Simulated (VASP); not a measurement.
# MgI2: a set of VASP runs, part 2 of 4

Several runs on MgI2, each with its own level, job or cell. The start is a cell from a database of measured crystal structures.

VASP 6.6.1, plane waves and PAW; the level of theory is named at each step.

So far, gap on the k-mesh (eV): step 2 (reference run) 3.47.

The database entry behind the starting cell has ideal inner coordinates that were not refined, so it need not match the best structure at ambient conditions.

### Step 3. Total energy, forces and stress (vdW-DF2, through ASE), changed input

This step: vdW-DF2; plane waves and PAW (I, Mg) (VASP 6.6.1).

A single point gives energy, forces and stress at these settings. vdW-DF2 was tuned for molecules and tends to expand solids. LUSE_VDW switches on a nonlocal correlation term for dispersion. Some settings are moved from the usual, to see what they do.

run.py reads:

```python
import numpy as np
from ase.calculators.vasp import Vasp
from ase.io import read
from ase.dft.bandgap import bandgap

atoms = read('MgI2.cif')

calc = Vasp(
    pp='PBE',
    prec='Normal',
    encut=400,
    ediff=1e-06,
    nelm=100,
    ismear=-1,
    sigma=0.1,
    lreal=False,
    algo='Normal',
    gga='ML',
    aggac=0.0,
    luse_vdw=True,
    zab_vdw=-1.8867,
    lasph=True,
    lorbit=11,
    lwave=False,
    lcharg=False,
    isif=2,
    amix=0.8,
    pp_version='64',
    setups={'I': '', 'Mg': ''},
    kpts=(6, 6, 4),
    gamma=True,
    txt='vasp.out',
)
atoms.calc = calc

print("energy (eV):", round(atoms.get_potential_energy(), 6))
print("Fermi level (eV):", round(calc.get_fermi_level(), 4))
print("forces (eV/A):")
print(np.round(atoms.get_forces(), 4))
print("stress (GPa, Voigt, tension positive):", np.round(atoms.get_stress() * 160.21766, 3))
gap, p1, p2 = bandgap(calc, direct=False)
print("gap on the mesh (eV):", round(gap, 4))
```

MgI2.cif reads:

```cif
data_MgI2
_cell_length_a 4.14000000
_cell_length_b 4.14000000
_cell_length_c 6.88000000
_cell_angle_alpha 90.00000000
_cell_angle_beta 90.00000000
_cell_angle_gamma 120.00000000
_space_group_name_H-M_alt 'P-3m1'
_space_group_name_Hall '-P 3 2"'
_space_group_IT_number 164
loop_
_space_group_symop_operation_xyz
'x,y,z'
'-x,-y,-z'
'-y,x-y,z'
'y,-x+y,-z'
'-x+y,-x,z'
'x-y,x,-z'
'y,x,-z'
'-y,-x,z'
'x-y,-y,-z'
'-x+y,y,z'
'-x,-x+y,-z'
'x,x-y,z'
loop_
_atom_site_label
_atom_site_type_symbol
_atom_site_symmetry_multiplicity
_atom_site_Wyckoff_symbol
_atom_site_fract_x
_atom_site_fract_y
_atom_site_fract_z
_atom_site_occupancy
I1 I 2 d 0.6666666667 0.3333333333 0.7500000000 1
Mg1 Mg 1 a 0.0000000000 0.0000000000 0.0000000000 1
```

Potentials, in the order of the species: I and Mg (PBE family, release 64).

Run with:

```console
$ export ASE_VASP_COMMAND="mpirun -np 1 vasp_std"
$ python run.py
```

Log:

```text
energy (eV): -2.099663
Fermi level (eV): 4.1058
forces (eV/A):
[[-0.      0.      0.0025]
 [ 0.     -0.     -0.0025]
 [ 0.      0.      0.    ]]
stress (GPa, Voigt, tension positive): [-2.763 -2.763 -1.43  -0.     0.    -0.   ]
gap on the mesh (eV): 3.4046
```

It took 31 s on 1 MPI rank of AMD EPYC 7R43, shared host; peak memory 0.25 GiB.

ASE turned this into the INCAR:

```
AGGAC = 0.000000
AMIX = 0.800000
ENCUT = 400.000000
SIGMA = 0.100000
ZAB_VDW = -1.886700
EDIFF = 1.00e-06
ALGO = Normal
GGA = ML
PREC = Normal
ISIF = 2
ISMEAR = -1
LORBIT = 11
NELM = 100
LASPH = .TRUE.
LCHARG = .FALSE.
LUSE_VDW = .TRUE.
LWAVE = .FALSE.
LREAL = .FALSE.
```

The KPOINTS that ASE wrote:

```
KPOINTS created by Atomic Simulation Environment
0
Gamma
6 6 4
0 0 0
```

VASP's own log, vasp.out:

```text
[banner, memory and clock lines left out]
running    1 mpi-ranks, on    1 nodes
 distrk:  each k-point on    1 cores,    1 groups
 distr:  one band on    1 cores,    1 groups

 POSCAR found type information on POSCAR I Mg
 POSCAR found :  2 types and       3 ions
|                                                                             |
|               ----> ADVICE to this user running VASP <----                  |
|                                                                             |
|     You have switched on vdW-DFT.                                           |
|     This routine was written and supplied by Jiri Klimes. We recommend      |
|     that you carefully read and cite the following publications:            |
|       J. Klimes, D.R. Bowler, A. Michelides                                 |
|          J. Phys.: Cond Matt. 22 022201 (2010)                              |
|       J. Klimes, D.R. Bowler, A. Michelides                                 |
|          Phys. Rev. B. 83, 195131 (2011)                                    |
|     and references therein.                                                 |
|                                                                             |

|                                                                             |
|               ----> ADVICE to this user running VASP <----                  |
|                                                                             |
|     You enforced a specific xc type in the INCAR file but a different       |
|     [... a line on the potential file left out ...]
|     I HOPE YOU KNOW WHAT YOU ARE DOING!                                     |
|                                                                             |

 LDA part: xc-table for (Slater+PW92), standard interpolation
 POSCAR, INCAR and KPOINTS ok, starting setup
 FFT: planning ... GRIDC
 FFT: planning ... GRID_SOFT
 FFT: planning ... GRID
 WAVECAR not read
 entering main loop
       N       E                     dE             d eps       ncg     rms          rms(c)
DAV:   1     0.760730176245E+02    0.76073E+02   -0.50867E+03   576   0.840E+02
DAV:   2     0.305438910474E+01   -0.73019E+02   -0.67619E+02   852   0.142E+02
DAV:   3    -0.217086471617E+01   -0.52253E+01   -0.52061E+01   728   0.454E+01
DAV:   4    -0.226112930368E+01   -0.90265E-01   -0.90244E-01   732   0.760E+00
DAV:   5    -0.226293707589E+01   -0.18078E-02   -0.18077E-02   720   0.104E+00    0.373E+00
DAV:   6    -0.209758375749E+01    0.16535E+00   -0.10599E+00   600   0.602E+00    0.289E+00
DAV:   7    -0.209758392342E+01   -0.16593E-06   -0.89788E-02   636   0.213E+00    0.108E+00
DAV:   8    -0.209969428282E+01   -0.21104E-02   -0.15495E-02   684   0.102E+00    0.314E-01
DAV:   9    -0.209967505536E+01    0.19227E-04   -0.87374E-04   712   0.233E-01    0.601E-02
DAV:  10    -0.209966263425E+01    0.12421E-04   -0.73471E-05   672   0.728E-02    0.173E-02
DAV:  11    -0.209966324400E+01   -0.60975E-06   -0.48435E-06   680   0.172E-02
   1 F= -.20996632E+01 E0= -.20996632E+01  d E =-.272886E-07
```

Parts of OUTCAR (step 3):

```text
The static configuration has the point symmetry D_3d.

 Found     24 irreducible k-points:

   k-points           NKPTS =     24   k-points in BZ     NKDIM =     24   number of bands    NBANDS=     12

   dimension x,y,z NGX =    20 NGY =   20 NGZ =   36
   dimension x,y,z NGXF=    40 NGYF=   40 NGZF=   72

   NELECT =      16.0000    total number of electrons

 E-fermi :   4.1058

 k-point     1 :       0.0000    0.0000    0.0000
  band No.  band energies     occupation
    ...
      4       2.0210      2.00000
      5       2.0210      2.00000
      6       2.3653      2.00000
      7       2.3761      2.00000
      8       2.3761      2.00000
      9       5.9372      0.00000
     10       7.4063      0.00000
     11       9.2400      0.00000
     12       9.2401      0.00000

 k-point     2 :       0.1667    0.0000    0.0000
  band No.  band energies     occupation
    ...
      4       1.0376      2.00000
      5       1.4989      2.00000
      6       1.7183      2.00000
      7       2.2678      2.00000
      8       2.3135      2.00000
      9       6.8030      0.00000
     10       7.9620      0.00000
     11       8.7171      0.00000
     12       9.5371      0.00000

Total vdW correction in eV:      3.5815877

  Total        1.7609767      1.7609767      0.9116275      0.0000000     -0.0000000     -0.0000000
  in kB       27.6276821     27.6276821     14.3023778      0.0000000     -0.0000000     -0.0000000
  external PRESSURE =      23.1859140 kB  Pullay stress =       0.0000000 kB

 POSITION                                       TOTAL-FORCE (eV/Angst)
 -----------------------------------------------------------------------------------
      2.07000      1.19512      5.16000        -0.000000      0.000000      0.002522
     -0.00000      2.39023      1.72000         0.000000     -0.000000     -0.002522
      0.00000      0.00000      0.00000         0.000000      0.000000      0.000000
 -----------------------------------------------------------------------------------
    total drift:                                0.000000      0.000000     -0.000000

  FREE ENERGIE OF THE ION-ELECTRON SYSTEM (eV)
  ---------------------------------------------------
  free  energy   TOTEN  =        -2.0996632440 eV

  energy  without entropy=       -2.0996632167  energy(sigma->0) =       -2.09966323

Total vdW correction in eV:      3.5815832

 total charge
# of ion       s       p       d       tot
------------------------------------------
    1        1.519   2.830   0.013   4.362
    2        1.519   2.830   0.013   4.362
    3        0.147   0.111   0.028   0.285
--------------------------------------------------
tot          3.185   5.771   0.054   9.009

[... 5 parts as in an earlier step ...]

[... 6 further parts left out ...]
```

PREC = Normal changes the FFT grids. AMIX acts on the way to self-consistency or on speed; a fully converged result doesn't depend on them, though slow mixing can meet EDIFF with the stress still off. The PAW data sets were made with PBE, which is usual practice but a small mismatch for other functionals. At this level the cell is under a pressure of 2.3 GPa, so at these settings it is away from equilibrium.

This step gave:

* SCF cycles: 11
* irreducible k-points: 24
* free energy (TOTEN): -2.100 eV
* Fermi energy: 4.106 eV
* pressure: 2.319 GPa
* gap on the k-mesh: 3.405 eV
* least direct gap on the k-mesh: 3.561 eV

The pressure is 2.32 GPa and the largest force 0.003 eV/Å, so the cell is not at a minimum at these settings.

### Step 4. Response to an electric field (optB86b-vdW), changed input

This step: optB86b-vdW; plane waves and PAW (I, Mg) (VASP 6.6.1).

The response to a static field gives the electronic dielectric tensor and the Born charges. It needs tightly converged orbitals, hence the small EDIFF. optB86b-vdW pairs nonlocal correlation with a less repulsive exchange of B86b form. Some settings are moved from the usual, to see what they do.

INCAR reads:

```
SYSTEM = MgI2
PREC = Accurate
ENCUT = 400
EDIFF = 1E-08
NELM = 100
ISMEAR = 0
SIGMA = 0.02
LREAL = .FALSE.
ALGO = Normal
GGA = MK
AGGAC = 0
LUSE_VDW = .TRUE.
PARAM1 = 0.1234
PARAM2 = 1
LASPH = .FALSE.
LORBIT = 11
LWAVE = .FALSE.
LCHARG = .FALSE.
LCALCEPS = .TRUE.
LPEAD = .TRUE.
```

POSCAR reads:

```
MgI2
1.0
    4.1400000000      0.0000000000      0.0000000000
   -2.0700000000      3.5853451717      0.0000000000
    0.0000000000      0.0000000000      6.8800000000
I Mg
2 1
Direct
    0.6666666667      0.3333333333      0.7500000000
    0.3333333333      0.6666666667      0.2500000000
    0.0000000000      0.0000000000      0.0000000000
```

KPOINTS reads:

```
Automatic mesh
0
Gamma
7 7 4
0 0 0
```

Run with:

```console
$ mpirun -np 1 vasp_std
```

Log:

```text
[banner, memory and clock lines left out]
running    1 mpi-ranks, on    1 nodes
[...]
[... a notice as in an earlier step ...]

 [... a notice as in an earlier step ...]

 LDA part: xc-table for (Slater+PW92), standard interpolation
 POSCAR, INCAR and KPOINTS ok, starting setup
[...]
entering main loop
       N       E                     dE             d eps       ncg     rms          rms(c)
DAV:   1     0.743163480357E+02    0.74316E+02   -0.50623E+03   672   0.840E+02
DAV:   2     0.238278176041E+01   -0.71934E+02   -0.66590E+02   972   0.142E+02
DAV:   3    -0.269988214431E+01   -0.50827E+01   -0.50649E+01   840   0.444E+01
DAV:   4    -0.279149180501E+01   -0.91610E-01   -0.91588E-01   884   0.753E+00
[...]
DAV:  17    -0.264206051507E+01    0.32944E-07   -0.76471E-09   432   0.496E-04    0.148E-02
DAV:  18    -0.264206050414E+01    0.10929E-07   -0.22089E-09   412   0.329E-04    0.163E-02
DAV:  19    -0.264206050356E+01    0.58401E-09   -0.15522E-09   408   0.258E-04
       N       E                     dE             d eps       ncg     rms          rms(c)
SDA:   1    -0.264206051713E+01   -0.26421E+01   -0.14377E-10  1188   0.359E-10   0.000E+00
DMP:   2    -0.264206057409E+01   -0.56959E-07   -0.35116E-07  1188   0.875E-07   0.671E-09
DMP:   3    -0.264206060079E+01   -0.26704E-07   -0.80221E-08  1188   0.119E-07   0.212E-07
DMP:   4    -0.264206060409E+01   -0.33008E-08   -0.25174E-08  1188   0.724E-08  -0.247E-08
 final diagonalization occupied
 p_tot=(  0.790E-10 -0.262E-10 -0.184E-09 )
       N       E                     dE             d eps       ncg     rms          rms(c)
 p_tot=(  0.790E-10 -0.262E-10 -0.184E-09 )
dp_tot=(  0.000E+00  0.000E+00  0.000E+00 )  diag[e(oo)]=(  1.00000    ---      ---   )
SDA:   1    -0.264206060565E+01   -0.48644E-08   -0.80959E-04  1188   0.202E-03   0.000E+00
 p_tot=(  0.810E-02 -0.408E-06 -0.957E-07 )
dp_tot=(  0.810E-02 -0.407E-06 -0.955E-07 )  diag[e(oo)]=(  2.43452    ---      ---   )
DMP:   2    -0.264212169422E+01   -0.61089E-04   -0.45446E-04  1188   0.601E-04   0.103E-03
 p_tot=(  0.164E-01 -0.838E-06 -0.194E-06 )
dp_tot=(  0.164E-01 -0.838E-06 -0.194E-06 )  diag[e(oo)]=(  3.91047    ---      ---   )
DMP:   3    -0.264214834076E+01   -0.26647E-04   -0.10772E-04  1188   0.167E-04   0.196E-04
 p_tot=(  0.211E-01 -0.110E-05 -0.252E-06 )
dp_tot=(  0.211E-01 -0.110E-05 -0.252E-06 )  diag[e(oo)]=(  4.73727    ---      ---   )
DMP:   4    -0.264215288088E+01   -0.45401E-05   -0.51953E-05  1188   0.152E-04  -0.421E-05
 p_tot=(  0.222E-01 -0.119E-05 -0.271E-06 )
dp_tot=(  0.222E-01 -0.119E-05 -0.270E-06 )  diag[e(oo)]=(  4.92644    ---      ---   )
DMP:   5    -0.264215569090E+01   -0.28100E-05   -0.35432E-05  1188   0.830E-05   0.107E-05
 p_tot=(  0.214E-01 -0.118E-05 -0.266E-06 )
dp_tot=(  0.214E-01 -0.118E-05 -0.265E-06 )  diag[e(oo)]=(  4.79727    ---      ---   )
DMP:   6    -0.264215759597E+01   -0.19051E-05   -0.15589E-05  1188   0.355E-05   0.670E-06
 p_tot=(  0.205E-01 -0.115E-05 -0.249E-06 )
dp_tot=(  0.205E-01 -0.115E-05 -0.249E-06 )  diag[e(oo)]=(  4.62799    ---      ---   )
```

Wall time 11 min (1 MPI rank).

The run was cut off at its time limit.

LASPH = .FALSE. is the default, so this changes nothing.

(Part 2 of 4 ends here.)

[Lines on the potential files, build, host, timing and source positions are cut from VASP's logs without a mark.]

[Logs are printed without paths, hosts, clocks, repeated set-up lines and the standing remarks that a program may print on its own settings, such as how far it seeks lower states.]

[Hosts, paths, dates, database ids (printed as entryN), source tags and the programs' standing remarks are cut or masked in the printed files.]

[A measured line is paired with the nearest computed mode of its activity, which favours agreement.]

[In band tables of VASP the shares of atoms and orbitals are scaled to a sum of 1 inside the atoms' spheres.]
